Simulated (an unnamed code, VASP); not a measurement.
# Cross-check of AlAs between VASP and the unnamed code, part 2 of 2

Wanted: the spread between two codes on one cell, functional and k mesh. The cell is taken from a series of runs on this material, whose earlier steps may have relaxed, scaled, displaced or heated it; both programs get it as it stands.

VASP 6.6.1 and the unnamed code.

So far: Set-up; VASP: zone-centre phonons, PBE.

### Step 3. The unnamed code: zone-centre phonons, PBE

Level of this step: the unnamed code beside VASP: Kohn-Sham DFT, plane waves, PBE (unnamed code).

The unnamed code runs on its PAW soft_1 files.

The same cell, functional and mesh now go to the unnamed code, which takes its cutoff from its data sets.

input.yaml

```yaml
crystal:
  lattice:
    - [0.0, 2.8641072931, 2.8641072931]
    - [2.8641072931, 0.0, 2.8641072931]
    - [2.8641072931, 2.8641072931, 0.0]
  atoms:
    - { symbol: Al, position: [0.0, 0.0, 0.0] }
    - { symbol: As, position: [0.25, 0.25, 0.25] }
kpoints:
  mp_grid: { grid: [12, 12, 12] }
hamiltonian:
  xc: pbe
  pseudopotentials: { kind: paw, paw: { folder: soft_1 } }
scf:
  occupations: { method: fixed }
output:
  eigenvalues: true
phonons:
  method: dfpt
  dielectric: true
  rigid_motions: translations
  raman: true
```

On the command line:

```bash
> dft run input.yaml --threads 8 --pin off --max-ram 16384MiB --backend cpu --events-out ev --progress --plain --runs-dir out
```

Numbers of over 12 decimals in the logs are rounded to 6 here.

The program printed:

```text
Engine: dft, aarch64-unknown-linux-gnu
Pseudopotentials: kind: paw
Pseudopotential: Al, paw, valence charge 3, recommended cutoff 420 eV (normal), soft_1/Al.paw
Pseudopotential: As, paw, valence charge 15, recommended cutoff 420 eV (normal), soft_1/As.paw
Functional definition: PBE
  parameter kappa = 0.804
  parameter beta = 0.066725
  exchange = pbe_x(kappa = kappa, mu = beta*pi^2/3)
  correlation = pbe_c(beta = beta)
Crystal: 2 atoms, lattice volume = 46.989 Å³
Basis set: ecut = 420 eV, 941 PW (Γ), exchange–correlation on 60×60×60 points (8 copies of the dense FFT grid, shifted against one another)
Bands: 13, of which v1, the nominal top of the filled ones, is band 9 counted from 1 (8 counted from 0)
Symmetry: 24 space group operations
k-points: 280 of 1728 (irreducible under 4 space group operations, time reversal used)
Non-local potential: Al, projectors of the file, l = 0: 2, l = 1: 2, l = 2: 1
Non-local potential: As, projectors of the file, l = 0: 2, l = 1: 2, l = 2: 3, l = 3: 1
PAW form: soft (Blöchl's): semilocal exchange-correlation on the pseudo side does not see the compensation charge
PAW one-centre angular grid: Al, 110 points (default); XC on 64 Gauss nodes
PAW one-centre angular grid: As, 590 points (default); XC on 64 Gauss nodes
Initial density: superposition of atomic densities (chi_scale 0.1, normalization cell, long waves kept (reshape's long-wave potential 0.00 eV rms))
Initial wavefunctions: pseudopotential atomic-orbital guess
Functional: x = pbe(κ = 0.804, μ = 0.219515), c = pbe(β = 0.066725)
SCF iter   1: F=—  HF=-5394.743472 eV  |F-HF|=—  |Δ(HF+E_count)|=         —  Δρ=3.51e-2  dr2=6.55e-1  ethr=3.10e-3  ⟨swp⟩=4.6  Hψ=18698  notcnv=0  defer=461
preconditioner: auto → none  [insulator: Δε(μ)=1.852 eV  Ē_g=9.908 eV  n_scr=14 (ndim 8)  ℏωp=15.3 eV  f_vac=0.000  ε∞_Penn≈3.4]
SCF iter   2: F=—  HF=-5394.634625 eV  |F-HF|=—  |Δ(HF+E_count)|=   1.09e-1  Δρ=1.62e-2  dr2=9.18e-2  ethr=3.10e-3  ⟨swp⟩=2.1  Hψ=6581  notcnv=0  defer=509
SCF iter   3: F=—  HF=-5394.627032 eV  |F-HF|=—  |Δ(HF+E_count)|=   7.59e-3  Δρ=4.25e-3  dr2=9.97e-3  ethr=5.10e-4  ⟨swp⟩=3.0  Hψ=6767  notcnv=0  defer=513
SCF iter   4: F=—  HF=-5394.624312 eV  |F-HF|=—  |Δ(HF+E_count)|=   2.72e-3  Δρ=7.75e-4  dr2=1.48e-4  ethr=5.54e-5  ⟨swp⟩=2.0  Hψ=6734  notcnv=0  defer=548
SCF iter   5: F=—  HF=-5394.624360 eV  |F-HF|=—  |Δ(HF+E_count)|=   4.71e-5  Δρ=2.01e-4  dr2=7.56e-6  ethr=8.21e-7  ⟨swp⟩=2.2  Hψ=5006  notcnv=0  defer=548
SCF iter   6: F=—  HF=-5394.624366 eV  |F-HF|=—  |Δ(HF+E_count)|=   6.64e-6  Δρ=2.20e-5  dr2=1.20e-7  ethr=4.20e-8  ⟨swp⟩=2.1  Hψ=4503  notcnv=0
SCF iter   7: F=—  HF=-5394.624366 eV  |F-HF|=—  |Δ(HF+E_count)|=   2.07e-7  Δρ=1.68e-6  dr2=1.61e-9  ethr=6.65e-10  ⟨swp⟩=2.0  Hψ=6160  notcnv=0
SCF iter   8: F=-5394.624366 eV  HF=-5394.624366 eV  |F-HF|=2.27e-11  |Δ(HF+E_count)|=   1.73e-9  Δρ=1.93e-7  dr2=1.69e-11  ethr=1.00e-12  ⟨swp⟩=8.1  Hψ=22113  notcnv=0
SCF 1 converged in 8 iterations: F = -5394.624366 eV  dr2 = 1.69e-11
  greatest PAW one-centre occupation: 0.999 electrons in one spin orbital (limit 2), on the As atom at site 1 (counted from 0), in its partial waves of l = 2
NSCF: frozen V_eff on 1 k-points
DFPT response loops at Γ: preconditioner auto → none (the input reference at scf.mixing.eps_inf says where Resta's filter doesn't serve); β = 0.50; Broyden in place of MSR1
── the response to a field inside a basis, on 12×12×12 k-points: an SCF that follows is theirs, and a resumed run solves both again ──
Bands: 10, of which v1, the nominal top of the filled ones, is band 9 counted from 1 (8 counted from 0)
k-points: 182
Initial density: handed on by an earlier stage of this run
Initial wavefunctions: pseudopotential atomic-orbital guess (no wavefunctions were taken with the density)
Eigensolver: Dense (182 Hₖ)
SCF iter   1: F=—  HF=-5394.622925 eV  |F-HF|=—  |Δ(HF+E_count)|=         —  Δρ=6.18e-5  dr2=6.76e-7  ethr=1.00e-1
preconditioner: auto → none  [insulator: Δε(μ)=1.591 eV  Ē_g=7.565 eV  n_scr=14 (ndim 8)  ℏωp=15.3 eV  f_vac=0.006  ε∞_Penn≈5.1]
SCF iter   2: F=—  HF=-5394.622926 eV  |F-HF|=—  |Δ(HF+E_count)|=   6.68e-7  Δρ=3.43e-5  dr2=2.32e-7  ethr=3.75e-9
SCF iter   3: F=—  HF=-5394.622926 eV  |F-HF|=—  |Δ(HF+E_count)|=   3.23e-7  Δρ=7.51e-6  dr2=2.27e-8  ethr=1.29e-9
SCF iter   4: F=—  HF=-5394.622926 eV  |F-HF|=—  |Δ(HF+E_count)|=   3.59e-9  Δρ=1.21e-6  dr2=4.39e-10  ethr=1.26e-10
SCF iter   5: F=-5394.622926 eV  HF=-5394.622926 eV  |F-HF|=6.55e-11  |Δ(HF+E_count)|=  8.77e-10  Δρ=2.83e-7  dr2=2.69e-11  ethr=2.44e-12
SCF 1 converged in 5 iterations: F = -5394.622926 eV  dr2 = 2.69e-11
DFPT response loops at Γ: mixed as the last ones told, above
DFPT response loops at Γ: mixed as the last ones told, above
WARN: field response: ε∞ stands inside a basis, on 12×12×12 points; the force constants stand on the 12×12×12 k-mesh, whose period is 13.28 times the interband length at k = (0.0000, 0.0000, 0.0000), direct gap 1.778 eV, under 14: take them and everything formed from them as unconverged, and compare with a denser kpoints.mp_grid
SCF converged after 8 iterations
Free energy (F): -5394.624366 eV
Harris-Foulkes:  -5394.624366 eV  (|F-HF|=2.27e-11)
Internal energy: -5394.624366 eV  (E = F + TS)
E sigma→0 (E₀):  -5394.624366 eV
Fermi energy:    5.735483 eV
--- Per-component energies (eV) ---
  E_band       = -277.117990
  E_kinetic    = 119.947453
  E_local      = -2407.339264  (includes V_loc(G=0)·N_el)
  E_nonlocal   = -383.267478
  E_hartree    = 1306.085188
  E_xc         = -107.884882
  E_vxc        = -102.645070  (∫ρ·V_xc dr)
  E_paw        = -2482.968741  (= ΣΔE_a)
  E_vpaw       = -115.984265  (= ΣTr[D̂ρ^β])
  E_aug_tail   = -0.000006  (compensation charges beyond the density's cutoff)
  E_ewald      = -1439.196636
  E_smearing   = -0.000000  (= −TS)
  E_closure    = -0.000000  (closes the sum)
  Σ components = -5394.624366   (vs F -5394.624366, Δ=0.00e0)
--- Band table (eV; the first three rows and the last of 280) ---
  k-point 0: bands = [... 5 lower, -5.9316, 5.7355, 5.7355, 5.7355, 7.5137, 9.9781, 9.9781, 9.9781]
  k-point 1: bands = [... 5 lower, -5.8663, 4.9462, 5.6623, 5.6623, 8.0688, 10.0775, 10.1103, 10.1103]
  k-point 2: bands = [... 5 lower, -5.6766, 3.6634, 5.4830, 5.4830, 8.3802, 10.4005, 10.4005, 10.7805]
  k-point 279: bands = [... 5 lower, -4.0558, 0.7538, 2.7005, 3.0394, 10.0518, 11.2010, 11.3200, 11.7618]
--- Phonons (Γ-DFPT): 2 representative perturbations + reference, on 280 of 1728 k-points (Σ response iterations 7) ---
  k mesh reduced under 4 symmetry operations, with k and −k counted as one. Each operation leaves every solved perturbation unchanged. A smaller set is not considered because the run solves the response to a homogeneous field
  ASR residual: 1.064e-4 → 0.000e0 eV/Å²; symmetrization residual: 1.418e-6 eV/Å²
  ASR residual per site (eV/Å²): 7.73e-6 1.06e-4
  Γ frequencies (cm⁻¹): 0.00 0.00 0.00 345.35 345.35 345.35
  ε∞ (high-frequency dielectric tensor):
        9.493974     0.000000    -0.000000
        0.000000     9.493974     0.000000
       -0.000000     0.000000     9.493974
  ε⁰ (static dielectric tensor: ions relaxed, cell fixed):
       11.563175     0.000000    -0.000000
        0.000000    11.563175     0.000000
       -0.000000     0.000000    11.563175
  ε⁰ − ε∞ (ionic part):
        2.069200    -0.000000    -0.000000
       -0.000000     2.069200    -0.000000
       -0.000000    -0.000000     2.069200
  softest optical mode at Γ: 345.35 cm⁻¹; the repairs (sum rule, projections) moved no ω² at Γ by more than (0.69 cm⁻¹)²
  Born effective charges Z* (e; rows j = field, columns β = displacement):
    site 0:
         2.16221   -0.00000    0.00000
        -0.00000    2.16221   -0.00000
        -0.00000   -0.00000    2.16221
    site 1:
        -2.16221    0.00000   -0.00000
         0.00000   -2.16221    0.00000
         0.00000    0.00000   -2.16221
  Z* charge neutrality: 1.489e-5 e pre-enforcement
  solved inside a basis spanned on kpoints, on 12×12×12 k-points transformed towards the longest dipole: ε∞ is read to err by 2.8e-2, Z* by 1.6e-2 e (field_mesh: kpoints solves on kpoints); Z* is corrected for what the basis lacks
  Raman tensors (in the event stream and the table raman_tensors.tsv): an entry may err by 9.6e-3 Å², one of the second-order susceptibility by 8.6e-2 pm/V (basis, points and sum rule); their sum over the sites missed zero by 1.009e-5 Å² ahead of its enforcement
  optical modes at Γ without the LO–TO term, one row a degenerate level:
      ω (cm⁻¹)  modes    IR ((D/Å)²/amu)  static Raman (Å⁴/amu)  depolarisation
        345.35      3            16.3114               284.3105           0.750
  optical modes at Γ + LO–TO along q̂ = [1.0000, 0.0000, 0.0000]:
      ω (cm⁻¹)  modes    IR ((D/Å)²/amu)  static Raman (Å⁴/amu)  depolarisation
        345.35      2            10.8743               189.5403           0.750
        381.14      1             5.4371               239.1445           0.750
  optical modes at Γ + LO–TO along q̂ = [0.0000, 1.0000, 0.0000]:
      ω (cm⁻¹)  modes    IR ((D/Å)²/amu)  static Raman (Å⁴/amu)  depolarisation
        345.35      2            10.8743               189.5403           0.750
        381.14      1             5.4371               239.1445           0.750
  optical modes at Γ + LO–TO along q̂ = [0.0000, 0.0000, 1.0000]:
      ω (cm⁻¹)  modes    IR ((D/Å)²/amu)  static Raman (Å⁴/amu)  depolarisation
        345.35      2            10.8743               189.5403           0.750
        381.14      1             5.4371               239.1445           0.750
```

Run time: 66 s. Hardware: 8 threads of Arm Neoverse V2, shared host; peak memory 1.3 GiB.

The column dr2 measures how far the density is from self-consistency, as an energy; F and HF (Harris–Foulkes) agree once it is small.

### Step 4. Comparison

Known differences besides the potentials themselves: fixed occupations in the unnamed code, narrow Gaussian smearing in VASP; VASP's response is taken on the typed mesh, the unnamed code refines its own for the field response alone; the data sets hold 18 valence electrons in the unnamed code (on its PAW soft_1 files) and 8 in VASP; the cutoff is 420 eV in the unnamed code and 500 eV in VASP. Total energies have different zeros and are not compared.

The two programs side by side:

```csv
quantity,unnamed code,VASP,difference
ε∞ xx,9.49,9.57,-0.81 %
ε∞ yy,9.49,9.57,-0.81 %
ε∞ zz,9.49,9.57,-0.81 %
Born charge of Al1 (mean of the diagonal) (e),2.16,2.15,+0.02
Born charge of As2 (mean of the diagonal) (e),-2.16,-2.15,-0.02
optical mode 1 to 3 (cm⁻¹),345.4,346.8,-0.41 %
```

Modes are paired by rising frequency, not by their patterns, so a pair may set unlike modes beside each other; they are those without the splitting of longitudinal modes.

### Step 5. Results

```
r.m.s. difference of the optical zone-centre modes, each program's sorted by frequency (zone-centre phonons, PBE) : 1.4 cm⁻¹
difference in ε∞ xx (zone-centre phonons, PBE)                                                                    : -0.8 %
```

The r.m.s. difference of the optical zone-centre modes, each program's sorted by frequency is 1.4 cm⁻¹ (zone-centre phonons, PBE). The data sets hold unlike numbers of valence electrons (18 in the unnamed code and 8 in VASP), so part of the differences may come from the potentials. Among the rows given in per cent, the largest difference of the zone-centre phonons, PBE pair is in ε∞ xx, -0.8 %. How closely two codes agree says nothing of how well the functional describes the real material.

[Lines on the potential files, build, host, timing and source positions are cut from VASP's logs without a mark.]

[Logs are printed without paths, hosts, clocks, repeated set-up lines and the standing remarks that a program may print on its own settings, such as how far it seeks lower states.]

[Hosts, paths, dates, database ids (printed as entryN), source tags and the programs' standing remarks are cut or masked in the printed files.]

[VASP runs that did not converge can be left out without a line of their own.]
